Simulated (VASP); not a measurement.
# CsCaH3 (Pm-3m) in VASP: further runs

Runs on CsCaH3. Level: r2SCAN. Tasks: relaxation of cell and atoms.

All numbers are computed with VASP 6.6.1; they aren't measurements. Logs are shortened: lines on timing, memory, paths and dates and some standing lists are left out, and cuts for length are marked.

**1. The cell of the first run**

It takes space group Pm-3m (No. 221, cubic). The conventional cell has a = 4.621 Å, b = 4.621 Å, c = 4.621 Å, α = 90.00°, β = 90.00°, γ = 90.00°. Within 4.3 Å of Cs (site symmetry m-3m) lie 12 H at 3.27 Å and 8 Ca at 4.00 Å. Within 3.1 Å of Ca (site symmetry m-3m) lie 6 H at 2.31 Å. H (site symmetry 4/mmm) has 2 Ca at 2.31 Å within 3.1 Å.

**2. Relaxation of cell and atoms, r2SCAN**

File POSCAR:

```
CsCaH3
1.0
    4.6211900000      0.0000000000      0.0000000000
    0.0000000000      4.6211900000      0.0000000000
    0.0000000000      0.0000000000      4.6211900000
Cs Ca H
1 1 3
Direct
    0.0000000000      0.0000000000      0.0000000000
    0.5000000000      0.5000000000      0.5000000000
    0.5000000000      0.0000000000      0.5000000000
    0.0000000000      0.5000000000      0.5000000000
    0.5000000000      0.5000000000      0.0000000000
```

File INCAR.step1:

```
PREC = Accurate
ENCUT = 600
ISMEAR = 0
SIGMA = 0.1
LREAL = False
LASPH = True
NELM = 80
GGA = PE
ALGO = Normal
EDIFF = 1E-4
LWAVE = True
LCHARG = False
```

File INCAR.step2:

```
PREC = Accurate
ENCUT = 600
EDIFF = 1E-6
ISMEAR = 0
SIGMA = 0.1
LREAL = False
LASPH = True
NELM = 80
ALGO = Normal
ISIF = 3
LWAVE = False
LCHARG = False
METAGGA = R2SCAN
LMIXTAU = True
IBRION = 2
NSW = 80
EDIFFG = -0.05
ISTART = 1
```

File KPOINTS:

```
regular mesh
0
Gamma
  6 6 6
```

Potentials or basis: VASP PAW PBE potentials, release 64 (Cs_sv, Ca_sv, H).

Command:

```console
$ cat potpaw_PBE.64/Cs_sv/POTCAR potpaw_PBE.64/Ca_sv/POTCAR potpaw_PBE.64/H/POTCAR > POTCAR
$ cp INCAR.step1 INCAR
$ mpirun -np 1 vasp_std > vasp.out
$ cp INCAR.step2 INCAR
$ mpirun -np 1 vasp_std > vasp.out
```

OUTCAR:

```text
PREC = Accurate
   ENCUT = 600
   EDIFF = 1E-6
   ISMEAR = 0
   LREAL = False
   LASPH = True
   NELM = 80
   ISIF = 3
   METAGGA = R2SCAN
   IBRION = 2
   NSW = 80
   EDIFFG = -0.05
   ISTART = 1

 ion  position               nearest neighbor table
   1  0.000  0.000  0.000-
   2  0.500  0.500  0.500-
   3  0.500  0.000  0.500-
   4  0.000  0.500  0.500-
   5  0.500  0.500  0.000-

  LATTYP: Found a simple cubic cell.
 ALAT       =     4.6211900000

  Lattice vectors:

 A1 = (   4.6211900000,   0.0000000000,   0.0000000000)
 A2 = (   0.0000000000,   4.6211900000,   0.0000000000)
 A3 = (   0.0000000000,   0.0000000000,   4.6211900000)

Analysis of symmetry for initial positions (statically):
=====================================================================
 Subroutine PRICEL returns:
 Original cell was already a primitive cell.

 Routine SETGRP: Setting up the symmetry group for a
 simple cubic supercell.

 Subroutine GETGRP returns: Found 48 space group operations
 (whereof 48 operations were pure point group operations)
 out of a pool of 48 trial point group operations.

The static configuration has the point symmetry O_h .

Analysis of symmetry for dynamics (positions and initial velocities):
=====================================================================
 Subroutine PRICEL returns:
 Original cell was already a primitive cell.

 Routine SETGRP: Setting up the symmetry group for a
 simple cubic supercell.

 Subroutine GETGRP returns: Found 48 space group operations
 (whereof 48 operations were pure point group operations)
 out of a pool of 48 trial point group operations.

The dynamic configuration has the point symmetry O_h .

 Subroutine INISYM returns: Found 48 space group operations
 (whereof 48 operations are pure point group operations),
 and found     1 'primitive' translations

----------------------------------------------------------------------------------------

                                     Primitive cell

  volume of cell :      98.6873

  direct lattice vectors                    reciprocal lattice vectors
     4.621190000  0.000000000  0.000000000     0.216394478  0.000000000  0.000000000
     0.000000000  4.621190000  0.000000000     0.000000000  0.216394478  0.000000000
     0.000000000  0.000000000  4.621190000     0.000000000  0.000000000  0.216394478

  length of vectors
     4.621190000  4.621190000  4.621190000     0.216394478  0.216394478  0.216394478

  position of ions in fractional coordinates (direct lattice)
     0.000000000  0.000000000  0.000000000
     0.500000000  0.500000000  0.500000000
     0.500000000  0.000000000  0.500000000
     0.000000000  0.500000000  0.500000000
     0.500000000  0.500000000  0.000000000

  ion indices of the primitive-cell ions
   primitive index   ion index
                 1           1
                 2           2
                 3           3
                 4           4
                 5           5

----------------------------------------------------------------------------------------

 KPOINTS: regular mesh

Automatic generation of k-mesh.
 Grid dimensions read from file:
 generate k-points for:    6    6    6

 Generating k-lattice:

  Cartesian coordinates                     Fractional coordinates (reciprocal lattice)
     0.036065746  0.000000000  0.000000000     0.166666667  0.000000000  0.000000000
     0.000000000  0.036065746  0.000000000     0.000000000  0.166666667  0.000000000
     0.000000000  0.000000000  0.036065746     0.000000000  0.000000000  0.166666667

  Length of vectors
     0.036065746  0.036065746  0.036065746

  Shift w.r.t. Gamma in fractional coordinates (k-lattice)
     0.000000000  0.000000000  0.000000000

 Subroutine IBZKPT returns following result:
 ===========================================

 Found     20 irreducible k-points:

 Following reciprocal coordinates:
            Coordinates               Weight
  0.000000  0.000000  0.000000      1.000000
  0.166667  0.000000  0.000000      6.000000
  0.333333  0.000000  0.000000      6.000000
  0.500000  0.000000  0.000000      3.000000
  0.166667  0.166667  0.000000     12.000000
  0.333333  0.166667  0.000000     24.000000
[... 12 lines left out ...]
  0.500000  0.500000  0.333333      6.000000
  0.500000  0.500000  0.500000      1.000000
   k-points           NKPTS =     20   k-points in BZ     NKDIM =     20   number of bands    NBANDS=     15
   number of dos      NEDOS =    301   number of ions     NIONS =      5
   total plane-waves  NPLWV =  64000
   dimension x,y,z NGX =    40 NGY =   40 NGZ =   40
   dimension x,y,z NGXF=    80 NGYF=   80 NGZF=   80
   ions per type =               1   1   3
   NGX,Y,Z   is equivalent  to a cutoff of  14.39, 14.39, 14.39 a.u.
   NGXF,Y,Z  is equivalent  to a cutoff of  28.78, 28.78, 28.78 a.u.
 SYSTEM =  unknown system
   PREC   = accura    normal or accurate (medium, high low for compatibility)
[... 30 lines left out ...]
  Fermi-wavevector in a.u.,A,eV,Ry     =   0.992648  1.875833 13.406499  0.985350
  Thomas-Fermi vector in A             =   2.124474
   LORBIT       =      0    0 simple, 1 ext, 2 COOP (PROOUT), +10 PAW based schemes
   METAGGA = R2SCAN    functional components
   LHFCALC =     F    Hartree Fock is set to
   AEXX    =    0.0000 exact exchange contribution
   IVDW    =     0    specifies the selected vdW correction
   LEPSILON=     F    determine dielectric tensor
   LRPA    =     F    only Hartree local field effects (RPA)
 conjugate gradient relaxation of ions
 non-spin polarized calculation
 Gauss-broadening in eV      SIGMA  =   0.10
  energy-cutoff  :      600.00
  volume of cell :       98.69
 maximum number of plane-waves:      3328
 NGX is ok and might be reduce to    40
   NGX = 19   NGY = 19   NGZ = 19

 number of electron      22.0000005 magnetization

 Free energy of the ion-electron system (eV)
  ---------------------------------------------------
  ext. energy  EPLUGINS =         0.00000000
  ---------------------------------------------------
  free energy    TOTEN  =       -44.94825692 eV

  energy without entropy =      -44.94825692  energy(sigma->0) =      -44.94825692

 E-fermi :  -0.1523     XC(G=0):  -8.4048

 val. band max:       -0.7310794627   @ k =   0.5000   0.5000   0.0000
 cond. band min:       2.9110117361   @ k =   0.5000   0.5000   0.0000
 fundamental gap:      3.6420911989
 Fermi energy:        -0.1523474204

 k-point     1 :       0.0000    0.0000    0.0000
  band No.  band energies     occupation
      1     -41.1242      2.00000
      2     -21.4251      2.00000
      3     -21.2482      2.00000
      4     -21.2482      2.00000
      5     -21.2482      2.00000
      6      -7.7744      2.00000
      7      -7.7744      2.00000
      8      -7.7744      2.00000
      9      -3.3665      2.00000
     10      -1.3557      2.00000
     11      -1.3557      2.00000
     12       5.5658      0.00000
     13       5.5658      0.00000
     14       5.5658      0.00000
     15       6.3393      0.00000

 k-point     2 :       0.1667    0.0000    0.0000
  band No.  band energies     occupation
      1     -41.1240      2.00000
      2     -21.4306      2.00000
      3     -21.2479      2.00000
      4     -21.2479      2.00000
      5     -21.2432      2.00000
      6      -7.9182      2.00000
      7      -7.7662      2.00000
      8      -7.7662      2.00000
      9      -3.0946      2.00000
     10      -1.2975      2.00000
     11      -1.2773      2.00000
     12       5.4578      0.00000
     13       5.4578      0.00000
     14       5.6488      0.00000
     15       5.8287      0.00000
[... 293 lines left out ...]
      3     -21.2720      2.00000
      4     -21.2720      2.00000
      5     -21.2651      2.00000
      6      -8.0768      2.00000
      7      -8.0768      2.00000
      8      -7.9697      2.00000
      9      -1.5373      2.00000
     10      -1.1650      2.00000
     11      -1.1650      2.00000
     12       4.1236      0.00000
     13       4.5219      0.00000
     14       4.5219      0.00000
     15       5.3574      0.00000

 k-point    20 :       0.5000    0.5000    0.5000
  band No.  band energies     occupation
      1     -41.1221      2.00000
      2     -21.3611      2.00000
      3     -21.2716      2.00000
      4     -21.2716      2.00000
      5     -21.2716      2.00000
      6      -8.0545      2.00000
      7      -8.0545      2.00000
      8      -8.0545      2.00000
      9      -1.2974      2.00000
     10      -1.2974      2.00000
     11      -1.2974      2.00000
     12       4.5642      0.00000
     13       4.5642      0.00000
     14       4.5642      0.00000
     15       5.1395      0.00000

------------------------ aborting loop because EDIFF is reached ----------------------------------------

  FORCE on cell =-STRESS in cart. coord.  units (eV):
  Direction    XX          YY          ZZ          XY          YZ          ZX
  --------------------------------------------------------------------------------------
  -------------------------------------------------------------------------------------
  Total       -0.0995736     -0.0995736     -0.0995736     -0.0000000     -0.0000000     -0.0000000
  in kB       -1.6165650     -1.6165650     -1.6165650     -0.0000000     -0.0000000     -0.0000000
  external PRESSURE =      -1.6165650 kB  Pullay stress =       0.0000000 kB

 VOLUME and BASIS-vectors are now :
 -----------------------------------------------------------------------------
  energy-cutoff  :      600.00
  volume of cell :       98.69
      direct lattice vectors                 reciprocal lattice vectors
     4.621190000  0.000000000  0.000000000     0.216394478  0.000000000  0.000000000
     0.000000000  4.621190000  0.000000000     0.000000000  0.216394478  0.000000000
     0.000000000  0.000000000  4.621190000     0.000000000  0.000000000  0.216394478

 POSITION                                       TOTAL-FORCE (eV/Angst)
 -----------------------------------------------------------------------------------
      0.00000      0.00000      0.00000         0.000000      0.000000      0.000000
      2.31060      2.31060      2.31060         0.000000      0.000000      0.000000
      2.31060      0.00000      2.31060         0.000000      0.000000      0.000000
      0.00000      2.31060      2.31060         0.000000      0.000000      0.000000
      2.31060      2.31060      0.00000         0.000000      0.000000      0.000000
 -----------------------------------------------------------------------------------
    total drift:                               -0.000000      0.000000     -0.000000

  FREE ENERGIE OF THE ION-ELECTRON SYSTEM (eV)
  ---------------------------------------------------
  free  energy   TOTEN  =       -44.9482569243 eV

  energy  without entropy=      -44.9482569243  energy(sigma->0) =      -44.94825692

 reached required accuracy - stopping structural energy minimisation
```

Wall time 4.1 min (1 thread of Intel Xeon 8259CL, shared host); peak memory 0.29 GiB.

What came out:

```
Free energy             : -44.9483 eV
Pressure after relaxing : -0.2 GPa
Band gap on the k mesh  : 3.64 eV
```

Final structure:
```
Cs Ca H
1.0
     4.62119    0.00000    0.00000
     0.00000    4.62119    0.00000
     0.00000    0.00000    4.62119
Cs Ca H
1 1 3
Direct
  0.00000 0.00000 0.00000
  0.50000 0.50000 0.50000
  0.50000 0.00000 0.50000
  0.00000 0.50000 0.50000
  0.50000 0.50000 0.00000
```

Levels at points of the mesh, in eV from the valence-band top:
```csv
k point,band 8,band 9,band 10,band 11,band 12,band 13,band 14,band 15
"(0.00, 0.00, 0.00)",-7.04,-2.64,-0.62,-0.62,6.30,6.30,6.30,7.07
"(0.50, 0.00, 0.00)",-7.01,-1.17,-0.77,-0.37,5.44,6.06,6.06,6.19
"(0.50, 0.50, 0.00)",-6.97,-1.40,0.00,0.00,3.64,5.07,5.07,5.91
"(0.50, 0.50, 0.50)",-7.32,-0.57,-0.57,-0.57,5.30,5.30,5.30,5.87
```

Caveat: the relaxation stopped at its first step, so nothing moved; the PAW data sets were made with another functional, which shifts forces and pressure a little; spin-orbit coupling is left out, which moves the levels of the heavy elements.

**3. Relaxation of cell and atoms, r2SCAN, target pressure 10 GPa, at which the enthalpy is minimised**

POSCAR is that of step 2.

File INCAR.step1:

```
SYSTEM = CsCaH3
PREC = Accurate
ENCUT = 600
ISMEAR = 0
SIGMA = 0.1
LREAL = .False.
LASPH = .True.
NELM = 100
GGA = PE
ALGO = Normal
EDIFF = 1E-4
LWAVE = .True.
LCHARG = .False.
```

File INCAR.step2:

```
SYSTEM = CsCaH3
PREC = Accurate
ENCUT = 600
EDIFF = 1E-6
ISMEAR = 0
SIGMA = 0.1
LREAL = .False.
LASPH = .True.
NELM = 100
ALGO = Normal
ISIF = 3
LWAVE = .False.
LCHARG = .False.
METAGGA = R2SCAN
LMIXTAU = .True.
IBRION = 2
NSW = 80
EDIFFG = -0.05
PSTRESS = 100.0
ISTART = 1
```

File KPOINTS:

```
regular mesh
0
Gamma
  6 6 6
  0 0 0
```

Potentials or basis: VASP PAW PBE potentials, release 64 (Cs_sv, Ca_sv, H).

Command:

```console
$ cat potpaw_PBE.64/Cs_sv/POTCAR potpaw_PBE.64/Ca_sv/POTCAR potpaw_PBE.64/H/POTCAR > POTCAR
$ cp INCAR.step1 INCAR
$ mpirun -np 1 vasp_std > vasp.out
$ cp INCAR.step2 INCAR
$ mpirun -np 1 vasp_std > vasp.out
```

Wall time 16 min (1 thread of Intel Xeon 8259CL, shared host); peak memory 0.31 GiB.

Results (log left out):

| Property | Result |
| --- | --- |
| Free energy | -44.3865 eV |
| Relaxed volume | 15.23 Å³/atom |
| Relaxed cell | a = 4.238 Å, b = 4.238 Å, c = 4.238 Å, α = 90.00°, β = 90.00°, γ = 90.00° |
| Space group after relaxing (to 0.1 Å) | Pm-3m (No. 221) |
| Energy change on relaxing (the run minimises the enthalpy) | +112.4 meV/atom |
| Ionic steps | 4 |
| Pressure after relaxing | 10.0 GPa |
| Band gap on the k mesh | 3.21 eV |

The path:
| step | energy change (eV) | largest force (eV/Å) | pressure (GPa) | volume (Å³) |
| --- | --- | --- | --- | --- |
| 1 | 0.0000 | 0.0000 | -0.16 | 98.69 |
| 2 | 0.2741 | 0.0000 | 6.27 | 81.87 |
| 3 | 0.5157 | 0.0000 | 9.46 | 76.90 |
| 4 | 0.5618 | 0.0000 | 10.05 | 76.14 |

Final structure:
```
Cs Ca H
1.0
     4.23850    0.00000    0.00000
     0.00000    4.23850    0.00000
     0.00000    0.00000    4.23850
Cs Ca H
1 1 3
Direct
  0.00000 0.00000 0.00000
  0.50000 0.50000 0.50000
  0.50000 0.00000 0.50000
  0.00000 0.50000 0.50000
  0.50000 0.50000 0.00000
```

Levels at points of the mesh, in eV from the valence-band top:
```tsv
k point	band 9	band 10	band 11	band 12	band 13	band 14
(0.00, 0.00, 0.00)	-3.40	-1.56	-1.56	6.37	6.37	6.37
(0.50, 0.00, 0.00)	-1.24	-1.22	-1.18	4.91	6.17	6.17
(0.50, 0.50, 0.00)	-2.34	0.00	0.00	3.21	4.70	4.70
(0.50, 0.50, 0.50)	-1.13	-1.13	-1.13	5.62	5.62	5.62
```

Caveat: the cell is relaxed towards a set pressure, so the run minimises the enthalpy, not the energy; the volume moved by over 15 % at a fixed basis, so the end points are rough; the PAW data sets were made with another functional, which shifts forces and pressure a little; spin-orbit coupling is left out, which moves the levels of the heavy elements. A k mesh can miss the band edges.

**4. Relaxation of cell and atoms, r2SCAN, target pressure 20 GPa, at which the enthalpy is minimised**

POSCAR is that of step 3.

File INCAR.step1:

```
ALGO     = Normal         # electronic algorithm
EDIFF    = 1E-4           # SCF threshold, eV
ENCUT    = 600            # plane-wave cutoff, eV
GGA      = PE             # functional
ISMEAR   = 0              # smearing method
LASPH    = T              # aspherical terms in the spheres
LCHARG   = F              # write CHGCAR
LREAL    = F              # projectors in reciprocal space
LWAVE    = T              # write WAVECAR
NELM     = 100            # most SCF steps
PREC     = Accurate       # precision mode
SIGMA    = 0.1            # smearing width, eV
```

File INCAR.step2:

```
ALGO     = Normal         # electronic algorithm
EDIFF    = 1E-6           # SCF threshold, eV
EDIFFG   = -0.05          # ionic threshold
ENCUT    = 600            # plane-wave cutoff, eV
IBRION   = 2              # ionic algorithm
ISIF     = 3              # what is computed and relaxed
ISMEAR   = 0              # smearing method
ISTART   = 1            
LASPH    = T              # aspherical terms in the spheres
LCHARG   = F              # write CHGCAR
LMIXTAU  = T            
LREAL    = F              # projectors in reciprocal space
LWAVE    = F              # write WAVECAR
METAGGA  = R2SCAN         # meta-GGA
NELM     = 100            # most SCF steps
NSW      = 80             # ionic steps
PREC     = Accurate       # precision mode
PSTRESS  = 200.0        
SIGMA    = 0.1            # smearing width, eV
```

File KPOINTS:

```
k-points
0
Gamma
  6 6 6
```

Command:

```console
$ cat potpaw_PBE.64/Cs_sv/POTCAR potpaw_PBE.64/Ca_sv/POTCAR potpaw_PBE.64/H/POTCAR > POTCAR
$ cp INCAR.step1 INCAR
$ mpirun -np 1 vasp_std > vasp.out
$ cp INCAR.step2 INCAR
$ mpirun -np 1 vasp_std > vasp.out
```

Run time: 11 min. Hardware: 1 thread of Intel Xeon 8259CL, shared host; peak memory 0.29 GiB.

The run converged. Its results:

| Item | Value |
| --- | --- |
| Free energy | -43.5056 eV |
| Relaxed volume | 13.28 Å³/atom |
| Relaxed cell | a = 4.050 Å, b = 4.050 Å, c = 4.050 Å, α = 90.00°, β = 90.00°, γ = 90.00° |
| Space group after relaxing (to 0.1 Å) | Pm-3m (No. 221) |
| Energy change on relaxing (the run minimises the enthalpy) | +288.5 meV/atom |
| Ionic steps | 3 |
| Pressure after relaxing | 19.9 GPa |
| Band gap on the k mesh | 2.83 eV |

Step by step:
```
step  energy change (eV)  largest force (eV/Å)  pressure (GPa)  volume (Å³)
   1              0.0000                0.0000           -0.16        98.69
   2              1.3373                0.0000           18.76        67.29
   3              1.4426                0.0000           19.88        66.42
```

Final structure:
```
Cs Ca H
1.0
     4.04979    0.00000    0.00000
     0.00000    4.04979    0.00000
     0.00000    0.00000    4.04979
Cs Ca H
1 1 3
Cartesian
  0.0000 0.0000 0.0000
  2.0249 2.0249 2.0249
  2.0249 0.0000 2.0249
  0.0000 2.0249 2.0249
  2.0249 2.0249 0.0000
```

Levels at points of the mesh, in eV from the valence-band top:
```tsv
k point	band 7	band 8	band 9	band 10	band 11	band 12	band 13	band 14	band 15
(0.00, 0.00, 0.00)	-7.44	-7.44	-3.84	-2.28	-2.28	6.25	6.25	6.25	6.95
(0.50, 0.00, 0.00)	-7.37	-7.37	-1.81	-1.50	-1.25	4.43	6.04	6.04	6.23
(0.50, 0.50, 0.00)	-8.47	-7.22	-3.04	0.00	0.00	2.83	4.30	4.30	6.37
(0.50, 0.50, 0.50)	-8.28	-8.28	-1.54	-1.54	-1.54	5.75	5.75	5.75	7.30
```

Caveat: the cell is relaxed towards a set pressure, so the run minimises the enthalpy, not the energy; the volume moved by over 15 % at a fixed basis, so the end points are rough; the PAW data sets were made with another functional, which shifts forces and pressure a little; spin-orbit coupling is left out, which moves the levels of the heavy elements. A k mesh can miss the band edges.

**5. Overview**

```csv
cell,gap on the mesh (eV),pressure (GPa)
relaxed,3.64,-0.2
relaxed to 10 GPa,3.21,10.0
relaxed to 20 GPa,2.83,19.9
```

Alike in all rows: task relaxation of cell and atoms; level r2SCAN; potentials or basis VASP PAW PBE potentials, release 64 (Cs_sv, Ca_sv, H); no spin polarisation; k mesh 6 × 6 × 6; cutoff (eV) 600; smearing gaussian 0.1 eV.

Caveats: the PAW data sets were made with another functional, which shifts forces and pressure a little; spin-orbit coupling is left out, which moves the levels of the heavy elements; the cell is relaxed towards a set pressure, so the run minimises the enthalpy, not the energy (at least some runs); the volume moved by over 15 % at a fixed basis, so the end points are rough (at least some runs); the relaxation stopped at its first step, so nothing moved (at least some runs).

Absolute energies hang on the potentials; compare differences alone.
